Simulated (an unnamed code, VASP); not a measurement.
# MoP in two plane-wave programs

Aim: how closely do two programs agree when they are given the same cell, functional and k mesh? The cell comes out of the VASP series on this material, whose earlier steps may have relaxed, scaled or displaced it; both programs get it as it stands.

Method: plane waves, with VASP 6.6.1 beside it; relaxation of cell and atoms at PBEsol and relaxation of cell and atoms at PBEsol, DFT+U, in the unnamed code.

## Step 1: The structure

Symmetry: P-6m2, No. 187, hexagonal system. Conventional cell: a = 3.208 Å, b = 3.208 Å, c = 3.175 Å, α = 90.00°, β = 90.00°, γ = 120.00°. Nearest to Mo lie 6 P at 2.44 Å. Nearest to P lie 6 Mo at 2.44 Å. Farther neighbours are not listed.

## Step 2: VASP: relaxation of cell and atoms, PBEsol

The relaxed volume is the usual yardstick between codes: its relative difference is about their pressure difference at one cell divided by the bulk modulus.

Lines of VASP's logs that name or quote its potential files are left out.

File INCAR:

```
SYSTEM = MoP
PREC = Accurate
ENCUT = 450
EDIFF = 1E-06
NELM = 100
ISMEAR = 0
SIGMA = 0.05
LREAL = .FALSE.
ALGO = Normal
GGA = PS
NBANDS = 27
ISPIN = 2
MAGMOM = 1 -1 0 0
LASPH = .TRUE.
LMAXMIX = 4
LORBIT = 11
LWAVE = .FALSE.
LCHARG = .FALSE.
KPAR = 8
IBRION = 2
NSW = 50
ISIF = 3
EDIFFG = -0.006
```

File POSCAR:

```
MoP
1.0
    3.2079628850      0.0000000000      0.0000000000
   -1.6039814426      2.7781773528      0.0000000000
    0.0000000000      0.0000000000      6.3496543933
Mo P
2 2
Direct
    0.0000000000      0.0000000000      0.0000000000
    0.0000000000      0.0000000000      0.5000000000
    0.3333333333      0.6666666667      0.2500000000
    0.3333333333      0.6666666667      0.7500000000
```

File KPOINTS:

```
Automatic mesh
0
Gamma
12 12 6
0 0 0
```

The projector-augmented-wave data sets are Mo_sv and P (PBE family, release 64).

Run with:

```console
> mpirun -np 8 vasp_std
```

Numbers of over 12 decimals in the logs are rounded to 6 here.

What it wrote:

```text
[banner, memory and clock lines left out]
running    8 mpi-ranks, on    1 nodes
 distrk:  each k-point on    1 cores,    8 groups
 distr:  one band on    1 cores,    1 groups

 POSCAR found type information on POSCAR MoP
 POSCAR found :  2 types and       4 ions
|                                                                             |
|           W    W    AA    RRRRR   N    N  II  N    N   GGGG   !!!           |
|           W    W   A  A   R    R  NN   N  II  NN   N  G    G  !!!           |
|           W    W  A    A  R    R  N N  N  II  N N  N  G       !!!           |
|           W WW W  AAAAAA  RRRRR   N  N N  II  N  N N  G  GGG   !            |
|           WW  WW  A    A  R   R   N   NN  II  N   NN  G    G                |
|           W    W  A    A  R    R  N    N  II  N    N   GGGG   !!!           |
|                                                                             |
|     For optimal performance we recommend to set                             |
|       NCORE = 2 up to number-of-cores-per-socket                            |
|     NCORE specifies how many cores store one orbital (NPAR=cpu/NCORE).      |
|     This setting can greatly improve the performance of VASP for DFT.       |
|     The default, NCORE=1 might be grossly inefficient on modern             |
|     multi-core architectures or massively parallel machines. Do your        |
|     Unfortunately you need to use the default for GW and RPA                |
|     calculations (for HF NCORE is supported but not extensively tested      |
|     yet).                                                                   |
|                                                                             |

|                                                                             |
|               ----> ADVICE to this user running VASP <----                  |
|                                                                             |
|     You enforced a specific xc type in the INCAR file but a different       |
|     [... a line on the potential file left out ...]
|     I HOPE YOU KNOW WHAT YOU ARE DOING!                                     |
|                                                                             |

 LDA part: xc-table for (Slater+PW92), standard interpolation
 POSCAR, INCAR and KPOINTS ok, starting setup
 FFT: planning ... GRIDC
 FFT: planning ... GRID_SOFT
 FFT: planning ... GRID
 WAVECAR not read
 entering main loop
       N       E                     dE             d eps       ncg     rms          rms(c)
DAV:   1     0.293036369293E+03    0.29304E+03   -0.19719E+04  8272   0.125E+03
DAV:   2    -0.296530735866E+02   -0.32269E+03   -0.31555E+03  9293   0.376E+02
DAV:   3    -0.398568546243E+02   -0.10204E+02   -0.10007E+02 10323   0.616E+01
DAV:   4    -0.399698177972E+02   -0.11296E+00   -0.11266E+00  9673   0.624E+00
DAV:   5    -0.399709579030E+02   -0.11401E-02   -0.11399E-02  9779   0.639E-01    0.338E+01
DAV:   6    -0.381317658844E+02    0.18392E+01   -0.92652E+00  9144   0.194E+01    0.860E+00
DAV:   7    -0.381230422187E+02    0.87237E-02   -0.61295E-01  8818   0.501E+00    0.720E+00
DAV:   8    -0.381068200291E+02    0.16222E-01   -0.31537E-02  9825   0.101E+00    0.316E+00
DAV:   9    -0.380971045229E+02    0.97155E-02   -0.24530E-02  9453   0.967E-01    0.350E-01
DAV:  10    -0.380975809961E+02   -0.47647E-03   -0.16557E-03  8841   0.285E-01    0.166E-01
DAV:  11    -0.380976270113E+02   -0.46015E-04   -0.30473E-04  9927   0.112E-01    0.855E-02
DAV:  12    -0.380976331401E+02   -0.61288E-05   -0.24872E-05  9059   0.309E-02    0.306E-02
DAV:  13    -0.380976361446E+02   -0.30045E-05   -0.11431E-05  9033   0.198E-02    0.117E-02
DAV:  14    -0.380976359054E+02    0.23911E-06   -0.66486E-07  4712   0.597E-03
   1 F= -.38097636E+02 E0= -.38096633E+02  d E =-.380976E+02  mag=    -0.0000
 curvature:   0.00 expect dE= 0.000E+00 dE for cont linesearch  0.000E+00
 trial: gam= 0.00000 g(F)=  0.864E-50 g(S)=  0.587E-05 ort = 0.000E+00 (trialstep = 0.100E+01)
 search vector abs. value=  0.587E-05
 reached required accuracy - stopping structural energy minimisation
```

OUTCAR, selected parts (step 2):

```text
ion  position               nearest neighbor table
   1  0.000  0.000  0.000-   3 2.44   4 2.44   3 2.44   4 2.44   3 2.44   4 2.44   2 3.17   2 3.17

  LATTYP: Found a hexagonal cell.
 ALAT       =     3.2079628850
 C/A-ratio  =     1.9793416012

 Subroutine GETGRP returns: Found 12 space group operations
 (whereof 12 operations were pure point group operations)

The static configuration has the point symmetry D_3h.

 Found     76 irreducible k-points:

   k-points           NKPTS =     76   k-points in BZ     NKDIM =     76   number of bands    NBANDS=     27

   dimension x,y,z NGX =    24 NGY =   24 NGZ =   48
   dimension x,y,z NGXF=    48 NGYF=   48 NGZF=   96

   ENCUT  =  450.0 eV  33.07 Ry    5.75 a.u.   5.55  5.55 10.98*2*pi/ulx,y,z

   NELECT =      38.0000    total number of electrons

 k-points in reciprocal lattice and weights: Automatic mesh
   0.00000000  0.00000000  0.00000000       0.001
   0.08333333  0.00000000  0.00000000       0.007
   0.16666667 -0.00000000  0.00000000       0.007
   0.25000000 -0.00000000  0.00000000       0.007
   0.33333333  0.00000000  0.00000000       0.007
   0.41666667  0.00000000  0.00000000       0.007
   0.50000000 -0.00000000  0.00000000       0.003
   0.08333333  0.08333333  0.00000000       0.007
   0.16666667  0.08333333  0.00000000       0.014
[...]
0.33333333  0.25000000  0.50000000       0.014
   0.33333333  0.33333333  0.50000000       0.002

 average (electrostatic) potential at core
       1 -69.5440       2 -69.5440       3 -77.0515       4 -77.0515

 E-fermi :  12.0552

 spin component 1
 k-point     1 :       0.0000    0.0000    0.0000
  band No.  band energies     occupation
    ...
     15       9.2870      1.00000
     16       9.2870      1.00000
     17      10.3130      1.00000
     18      10.3130      1.00000
     19      11.3685      1.00000
     20      12.3373      0.00000
     21      12.3373      0.00000
     22      13.4142      0.00000
     23      15.0192      0.00000
     24      15.0192      0.00000
    ...

 k-point     2 :       0.0833    0.0000    0.0000
  band No.  band energies     occupation
    ...
     15       9.1163      1.00000
     16       9.1341      1.00000
     17      10.1698      1.00000
     18      10.4628      1.00000
     19      10.6716      1.00000
     20      12.2837      0.00000
     21      13.1338      0.00000
     22      13.4761      0.00000
     23      14.8267      0.00000
     24      15.3211      0.00000
    ...

 k-point     3 :       0.1667   -0.0000    0.0000
  band No.  band energies     occupation
    ...
     15       8.7129      1.00000
     16       9.1202      1.00000
     17       9.7849      1.00000
     18       9.8796      1.00000
     19      10.8993      1.00000
     20      12.1419      0.00712
     21      13.6205      0.00000
     22      14.2880      0.00000
     23      14.5694      0.00000
     24      14.6536      0.00000
    ...

 k-point     4 :       0.2500   -0.0000    0.0000
  band No.  band energies     occupation
    ...
     16       9.0472      1.00000
     17       9.6020      1.00000
     18       9.7316      1.00000
     19      11.5790      1.00000
     20      11.9580      0.99702
     21      13.7826      0.00000
     22      13.8400      0.00000
     23      14.5925      0.00000
     24      14.8204      0.00000
     25      15.3644      0.00000
    ...

 k-point     5 :       0.3333    0.0000    0.0000
  band No.  band energies     occupation
    ...
     15       8.5021      1.00000
     16       8.5431      1.00000
     17       9.9801      1.00000
     18      10.1448      1.00000
     19      11.7841      1.00000
     20      12.4057      0.00000
     21      13.6989      0.00000
     22      13.9115      0.00000
     23      14.2977      0.00000
     24      14.9216      0.00000
    ...

 k-point     6 :       0.4167    0.0000    0.0000
  band No.  band energies     occupation
    ...
     15       8.1686      1.00000
     16       8.3091      1.00000
     17      10.5861      1.00000
     18      10.6003      1.00000
     19      11.6624      1.00000
     20      13.1743      0.00000
     21      13.9316      0.00000
     22      13.9562      0.00000
     23      14.1348      0.00000
     24      15.4070      0.00000
    ...

  Total       -0.0149150     -0.0149150     -0.0064725      0.0000000     -0.0000000      0.0000000
  in kB       -0.4222740     -0.4222740     -0.1832495      0.0000000     -0.0000000      0.0000000
  external PRESSURE =      -0.3425991 kB  Pullay stress =       0.0000000 kB

  energy-cutoff  :      450.00
  volume of cell :       56.59
      direct lattice vectors                 reciprocal lattice vectors
     3.207962885  0.000000000  0.000000000     0.311724305  0.179974111  0.000000000
    -1.603981443  2.778177353  0.000000000     0.000000000  0.359948223  0.000000000
     0.000000000  0.000000000  6.349654393     0.000000000  0.000000000  0.157488886

 POSITION                                       TOTAL-FORCE (eV/Angst)
 -----------------------------------------------------------------------------------
      0.00000      0.00000      0.00000         0.000000     -0.000000      0.000000
      0.00000      0.00000      3.17483        -0.000000      0.000000     -0.000000
     -0.00000      1.85212      1.58741         0.000000      0.000000     -0.000000
     -0.00000      1.85212      4.76224        -0.000000      0.000000     -0.000000
 -----------------------------------------------------------------------------------
    total drift:                                0.000000     -0.000000      0.000000

  FREE ENERGIE OF THE ION-ELECTRON SYSTEM (eV)
  ---------------------------------------------------
  free  energy   TOTEN  =       -38.0976359054 eV

  energy  without entropy=      -38.0956293819  energy(sigma->0) =      -38.09663264

 reached required accuracy - stopping structural energy minimisation

 total charge
# of ion       s       p       d       tot
------------------------------------------
    1        2.279   6.200   4.160  12.638
    2        2.279   6.200   4.160  12.638
    3        1.010   1.511   0.000   2.521
    4        1.010   1.511   0.000   2.521
--------------------------------------------------
tot          6.578  15.422   8.319  30.320

 magnetization (x)
# of ion       s       p       d       tot
------------------------------------------
    1       -0.000   0.000   0.000   0.000
    2        0.000  -0.000  -0.000  -0.000
    3        0.000   0.000   0.000   0.000
    4        0.000   0.000   0.000   0.000
--------------------------------------------------
tot          0.000   0.000   0.000   0.000

[... 1 further part left out ...]
```

CONTCAR:

```
MoP
   1.00000000000000
     3.2079628850000002    0.0000000000000000    0.0000000000000000
    -1.6039814426000001    2.7781773528000002    0.0000000000000000
     0.0000000000000000    0.0000000000000000    6.3496543932999998
  Mo              P
     2     2
Direct
     0.0000000000000000    0.0000000000000000    0.0000000000000000
     0.0000000000000000    0.0000000000000000    0.5000000000000000
     0.3333333332999970    0.6666666667000030    0.2500000000000000
     0.3333333332999970    0.6666666667000030    0.7500000000000000
```

The PAW data sets were made with PBE, which is usual practice but a small mismatch for other functionals. The run keeps the 12 symmetry operations of its start, so it cannot find a distortion of lower symmetry.

(Part 1 of 2 ends here.)

[Lines on the potential files, build, host, timing and source positions are cut from VASP's logs without a mark.]

[Logs are printed without paths, hosts, clocks, repeated set-up lines and the standing remarks that a program may print on its own settings, such as how far it seeks lower states.]

[Hosts, paths, dates, database ids (printed as entryN), source tags and the programs' standing remarks are cut or masked in the printed files.]
